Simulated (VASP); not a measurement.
# HfScSi2 (Amm2) in VASP: a series of runs

The runs below take HfScSi2 through single point, with LDA.

Everything below comes from runs of VASP 6.6.1. Logs are shortened: lines on timing, memory, paths and dates and some standing lists are left out, and cuts for length are marked.

**1. Starting point**

The structure is orthorhombic, space group Amm2 (No. 38). Conventional cell: a = 3.697 Å, b = 3.831 Å, c = 9.826 Å, α = 90.00°, β = 90.00°, γ = 90.00°. Around Hf (site symmetry mm2) lie 7 Si at 2.72 to 2.90 Å. Sc (site symmetry mm2) has 7 Si at 2.70 to 2.92 Å as nearest neighbours. Si (site symmetry mm2) has 2 Si at 2.45 Å and 1 Sc at 2.70 Å and 4 Hf at 2.72 Å as nearest neighbours. Around Si (site symmetry mm2) lie 2 Si at 2.45 Å and 4 Sc at 2.73 Å and 1 Hf at 2.74 Å.

The cell comes from a database or a generator and needn't be the stable form of this composition.

**2. Single point, LDA**

File INCAR:

```
ALGO = Fast ; EDIFF = 1E-6
ENCUT = 520 ; GGA = CA
ISIF = 2 ; ISMEAR = 0
LASPH = T ; LCHARG = F
LREAL = F ; LWAVE = F
NBANDS = 22 ; NELM = 60
PREC = Accurate ; SIGMA = 0.02
```

File KPOINTS:

```
k-points
0
Gamma
  7 8 8
```

File POSCAR:

```
HfScSi2
3.6971
    0.999999239945      0.000000000000      0.000000000000
    0.000000000000      0.518133407265      1.328918528035
    0.000000000000     -0.518133407265      1.328918528035
Hf Sc Si
1 1 2
Direct
    0.5000000000      0.8596526200      0.8596526200
    0.0000000000      0.1420558900      0.1420558900
    0.0000000000      0.4173038100      0.4173038100
    0.5000000000      0.5809866800      0.5809866800
```

Potentials or basis: VASP PAW LDA potentials, release 54 (Hf_pv, Sc_sv, Si).

Started as:

```console
$ cat potpaw_LDA.54/Hf_pv/POTCAR potpaw_LDA.54/Sc_sv/POTCAR potpaw_LDA.54/Si/POTCAR > POTCAR
$ mpirun -np 1 vasp_std > vasp.out
```

OUTCAR:

```text
EDIFF = 1E-6
   ENCUT = 520
   GGA = CA
   ISIF = 2
   ISMEAR = 0
   LASPH = T
   LREAL = F
   NELM = 60
   PREC = Accurate

 ion  position               nearest neighbor table
   1  0.500  0.860  0.860-   3 2.72   3 2.72   3 2.72   3 2.72   4 2.74   4 2.90   4 2.90   2 3.33
                             2 3.33   2 3.41   2 3.41   2 3.41   2 3.41
   2  0.000  0.142  0.142-   3 2.70   4 2.73   4 2.73   4 2.73   4 2.73   3 2.92   3 2.92   1 3.33
                             1 3.33   1 3.41   1 3.41   1 3.41   1 3.41
   3  0.000  0.417  0.417-   4 2.45   4 2.45   2 2.70   1 2.72   1 2.72   1 2.72   1 2.72   2 2.92
                             2 2.92
   4  0.500  0.581  0.581-   3 2.45   3 2.45   2 2.73   2 2.73   2 2.73   2 2.73   1 2.74   1 2.90
                             1 2.90

  LATTYP: Found a base centered orthorhombic cell.
 ALAT       =     3.8311820400
 B/A-ratio  =     2.5648192327
 C/A-ratio  =     0.9650017022

  Lattice vectors:

 A1 = (   0.0000000000,   1.9155910200,  -4.9131446900)
 A2 = (   0.0000000000,   1.9155910200,   4.9131446900)
 A3 = (   3.6970971900,   0.0000000000,   0.0000000000)

Analysis of symmetry for initial positions (statically):
=====================================================================
 Subroutine PRICEL returns:
 Original cell was already a primitive cell.

 Routine SETGRP: Setting up the symmetry group for a
 base centered orthorhombic supercell.

 Subroutine GETGRP returns: Found  4 space group operations
 (whereof  4 operations were pure point group operations)
 out of a pool of  8 trial point group operations.

The static configuration has the point symmetry C_2v.

Analysis of symmetry for dynamics (positions and initial velocities):
=====================================================================
 Subroutine PRICEL returns:
 Original cell was already a primitive cell.

 Routine SETGRP: Setting up the symmetry group for a
 base centered orthorhombic supercell.

 Subroutine GETGRP returns: Found  4 space group operations
 (whereof  4 operations were pure point group operations)
 out of a pool of  8 trial point group operations.

The dynamic configuration has the point symmetry C_2v.

 Subroutine INISYM returns: Found  4 space group operations
 (whereof  4 operations are pure point group operations),
 and found     1 'primitive' translations

----------------------------------------------------------------------------------------

                                     Primitive cell

  volume of cell :      69.5910

  direct lattice vectors                    reciprocal lattice vectors
     3.697097190  0.000000000  0.000000000     0.270482475  0.000000000  0.000000000
     0.000000000  1.915591020  4.913144690     0.000000000  0.261016049  0.101767815
     0.000000000 -1.915591020  4.913144690     0.000000000 -0.261016049  0.101767815

  length of vectors
     3.697097190  5.273374603  5.273374603     0.270482475  0.280153647  0.280153647

  position of ions in fractional coordinates (direct lattice)
     0.500000000  0.859652620  0.859652620
     0.000000000  0.142055890  0.142055890
     0.000000000  0.417303810  0.417303810
     0.500000000  0.580986680  0.580986680

  ion indices of the primitive-cell ions
   primitive index   ion index
                 1           1
                 2           2
                 3           3
                 4           4

----------------------------------------------------------------------------------------

 KPOINTS: k-points

Automatic generation of k-mesh.
 Grid dimensions read from file:
 generate k-points for:    7    8    8

 Generating k-lattice:

  Cartesian coordinates                     Fractional coordinates (reciprocal lattice)
     0.038640354  0.000000000  0.000000000     0.142857143  0.000000000  0.000000000
     0.000000000  0.032627006  0.012720977     0.000000000  0.125000000  0.000000000
     0.000000000 -0.032627006  0.012720977     0.000000000  0.000000000  0.125000000

  Length of vectors
     0.038640354  0.035019206  0.035019206

  Shift w.r.t. Gamma in fractional coordinates (k-lattice)
     0.000000000  0.000000000  0.000000000

 Subroutine IBZKPT returns following result:
 ===========================================

 Found     84 irreducible k-points:

 Following reciprocal coordinates:
            Coordinates               Weight
  0.000000  0.000000  0.000000      1.000000
  0.142857  0.000000  0.000000      2.000000
  0.285714  0.000000  0.000000      2.000000
  0.428571  0.000000  0.000000      2.000000
  0.000000  0.125000  0.000000      4.000000
  0.142857  0.125000  0.000000      8.000000
[... 16 lines left out ...]
  0.285714  0.125000  0.125000      4.000000
  0.428571  0.125000  0.125000      4.000000
 [... further k-points ...]
   k-points           NKPTS =     84   k-points in BZ     NKDIM =     84   number of bands    NBANDS=     22
   number of dos      NEDOS =    301   number of ions     NIONS =      4
   total plane-waves  NPLWV =  44800
   dimension x,y,z NGX =    28 NGY =   40 NGZ =   40
   dimension x,y,z NGXF=    56 NGYF=   80 NGZF=   80
   ions per type =               1   1   2
   NGX,Y,Z   is equivalent  to a cutoff of  12.59, 12.61, 12.61 a.u.
   NGXF,Y,Z  is equivalent  to a cutoff of  25.18, 25.22, 25.22 a.u.
 SYSTEM =  unknown system
   PREC   = accura    normal or accurate (medium, high low for compatibility)
   ISTART =      0    job   : 0-new  1-cont  2-samecut
   ICHARG =      2    charge: 1-file 2-atom 10-const
   ISPIN  =      1    spin polarized calculation?
   LNONCOLLINEAR =      F non collinear calculations
   LSORBIT =      F    spin-orbit coupling
   LASPH  =      T    aspherical Exc in radial PAW
   ENCUT  =  520.0 eV  38.22 Ry    6.18 a.u.   6.87  9.80  9.80*2*pi/ulx,y,z
   NELM   =     60;   NELMIN=  2; NELMDL= -5     # of ELM steps
   EDIFF  = 0.1E-05   stopping-criterion for ELM
   LREAL  =      F    real-space projection
   EDIFFG = 0.1E-04   stopping-criterion for IOM
   NSW    =      0    number of steps for IOM
   IBRION =     -1    ionic relax: 0-MD 1-quasi-New 2-CG
   NFREE  =      0    steps in history (QN), initial steepest desc. (CG)
   ISIF   =      2    stress and relaxation
   ISYM   =      2    0-nonsym 1-usesym 2-fastsym
   POTIM  = 0.5000    time-step for ionic-motion
   TEBEG  =    0.0;   TEEND  =   0.0 temperature during run
   PSTRESS=    0.0 pullay stress
   NELECT =      29.0000    total number of electrons
   NUPDOWN=      -1.0000    fix difference up-down
   EMIN   =  10.00;   EMAX   =-10.00  energy-range for DOS
   EFERMI =   0.00;   METHOD = LEGACY
   ISMEAR =     0;   SIGMA  =   0.02  broadening in eV -4-tet -1-fermi 0-gaus
   EFERMI_NEDOS =   21; number of points for ismear=-14 and -15
   IALGO  =     68    algorithm
   IMIX   =      4    mixing-type and parameters
     AMIX     =   0.40;   BMIX     =  1.00
     AMIX_MAG =   1.60;   BMIX_MAG =  1.00
  volume/ion in A,a.u.               =      17.40       117.41
  Fermi-wavevector in a.u.,A,eV,Ry     =   1.222803  2.310762 20.344066  1.495247
  Thomas-Fermi vector in A             =   2.357937
   LORBIT       =      0    0 simple, 1 ext, 2 COOP (PROOUT), +10 PAW based schemes
   GGA     = CA    functional components
   LHFCALC =     F    Hartree Fock is set to
   AEXX    =    0.0000 exact exchange contribution
   IVDW    =     0    specifies the selected vdW correction
   LEPSILON=     F    determine dielectric tensor
   LRPA    =     F    only Hartree local field effects (RPA)
 non-spin polarized calculation
 RMM-DIIS sequential band-by-band and
 Gauss-broadening in eV      SIGMA  =   0.02
  energy-cutoff  :      520.00
  volume of cell :       69.59
 maximum number of plane-waves:      1890
 NGX is ok and might be reduce to    28
   NGX = 13   NGY = 19   NGZ = 19

 number of electron      28.9999999 magnetization

 Free energy of the ion-electron system (eV)
  ---------------------------------------------------
  ext. energy  EPLUGINS =         0.00000000
  ---------------------------------------------------
  free energy    TOTEN  =       -32.91563460 eV

  energy without entropy =      -32.91527171  energy(sigma->0) =      -32.91545315

 E-fermi :   6.8725     XC(G=0): -11.3264

 val. band max:        6.8554226345   @ k =   0.4286   0.5000   0.3750
 cond. band min:       6.8794044550   @ k =   0.1429  -0.2500   0.1250
 fundamental gap:      0.0239818205
 Fermi energy:         6.8725159864

 k-point     1 :       0.0000    0.0000    0.0000
  band No.  band energies     occupation
      1     -41.4981      2.00000
      2     -23.5801      2.00000
      3     -23.5751      2.00000
      4     -23.5111      2.00000
      5     -20.5337      2.00000
      6     -20.5238      2.00000
[... 14 lines left out ...]
     21      10.5300      0.00000
     22      10.5318      0.00000

 k-point     2 :       0.1429    0.0000    0.0000
  band No.  band energies     occupation
      1     -41.4971      2.00000
      2     -23.5780      2.00000
      3     -23.5723      2.00000
      4     -23.5309      2.00000
      5     -20.5337      2.00000
      6     -20.5222      2.00000
[... 14 lines left out ...]
     21      11.1787      0.00000
     22      11.2984      0.00000

 k-point     3 :       0.2857    0.0000    0.0000
  band No.  band energies     occupation
      1     -41.4950      2.00000
      2     -23.5757      2.00000
      3     -23.5733      2.00000
      4     -23.5656      2.00000
      5     -20.5343      2.00000
      6     -20.5289      2.00000
[... 14 lines left out ...]
     21      11.1000      0.00000
     22      11.7036      0.00000
[... 476 lines left out ...]
 k-point    23 :       0.2857    0.1250    0.1250
  band No.  band energies     occupation
      1     -41.4950      2.00000
      2     -23.5762      2.00000
      3     -23.5733      2.00000
      4     -23.5661      2.00000
      5     -20.5352      2.00000
      6     -20.5277      2.00000
[... 14 lines left out ...]
     21      10.8601      0.00000
     22      12.0090      0.00000

 k-point    24 :       0.4286    0.1250    0.1250
  band No.  band energies     occupation
      1     -41.4934      2.00000
      2     -23.6112      2.00000
      3     -23.5695      2.00000
      4     -23.5621      2.00000
      5     -20.5569      2.00000
      6     -20.5330      2.00000
[... 14 lines left out ...]
     21      10.6606      0.00000
     22      11.2902      0.00000

 [... further k-points ...]

------------------------ aborting loop because EDIFF is reached ----------------------------------------

  FORCE on cell =-STRESS in cart. coord.  units (eV):
  Direction    XX          YY          ZZ          XY          YZ          ZX
  --------------------------------------------------------------------------------------
  -------------------------------------------------------------------------------------
  Total       -2.3430847     -2.3825601     -2.4362971      0.0000000      0.0000000      0.0000000
  in kB      -53.9442741    -54.8531075    -56.0902805      0.0000000      0.0000000      0.0000000
  external PRESSURE =     -54.9625541 kB  Pullay stress =       0.0000000 kB

 VOLUME and BASIS-vectors are now :
 -----------------------------------------------------------------------------
  energy-cutoff  :      520.00
  volume of cell :       69.59
      direct lattice vectors                 reciprocal lattice vectors
     3.697097190  0.000000000  0.000000000     0.270482475  0.000000000  0.000000000
     0.000000000  1.915591020  4.913144690     0.000000000  0.261016049  0.101767815
     0.000000000 -1.915591020  4.913144690     0.000000000 -0.261016049  0.101767815

 POSITION                                       TOTAL-FORCE (eV/Angst)
 -----------------------------------------------------------------------------------
      1.84855      0.00000      8.44720         0.000000      0.000000      0.063392
      0.00000      0.00000      1.39588         0.000000      0.000000     -0.053356
      0.00000      0.00000      4.10055         0.000000      0.000000     -0.056805
      1.84855      0.00000      5.70894         0.000000      0.000000      0.046770
 -----------------------------------------------------------------------------------
    total drift:                               -0.000000     -0.000000     -0.000066

  FREE ENERGIE OF THE ION-ELECTRON SYSTEM (eV)
  ---------------------------------------------------
  free  energy   TOTEN  =       -32.9156346032 eV

  energy  without entropy=      -32.9152717055  energy(sigma->0) =      -32.91545315
```

Run time: 2.2 min. Hardware: 1 thread of Intel Xeon Platinum 8488C (Sapphire Rapids), shared host; peak memory 0.27 GiB.

What came out:

```
Free energy            : -32.9156 eV
Pressure               : -5.5 GPa
Largest force          : 0.063 eV/Å
Band gap on the k mesh : none (metal or under the smearing width)
```

Forces on the atoms (eV/Å):
```
Hf   0.000  0.000  0.063
Sc   0.000  0.000 -0.053
Si   0.000  0.000 -0.057
Si   0.000  0.000  0.047
```

(Part 1 of 2 ends here.)
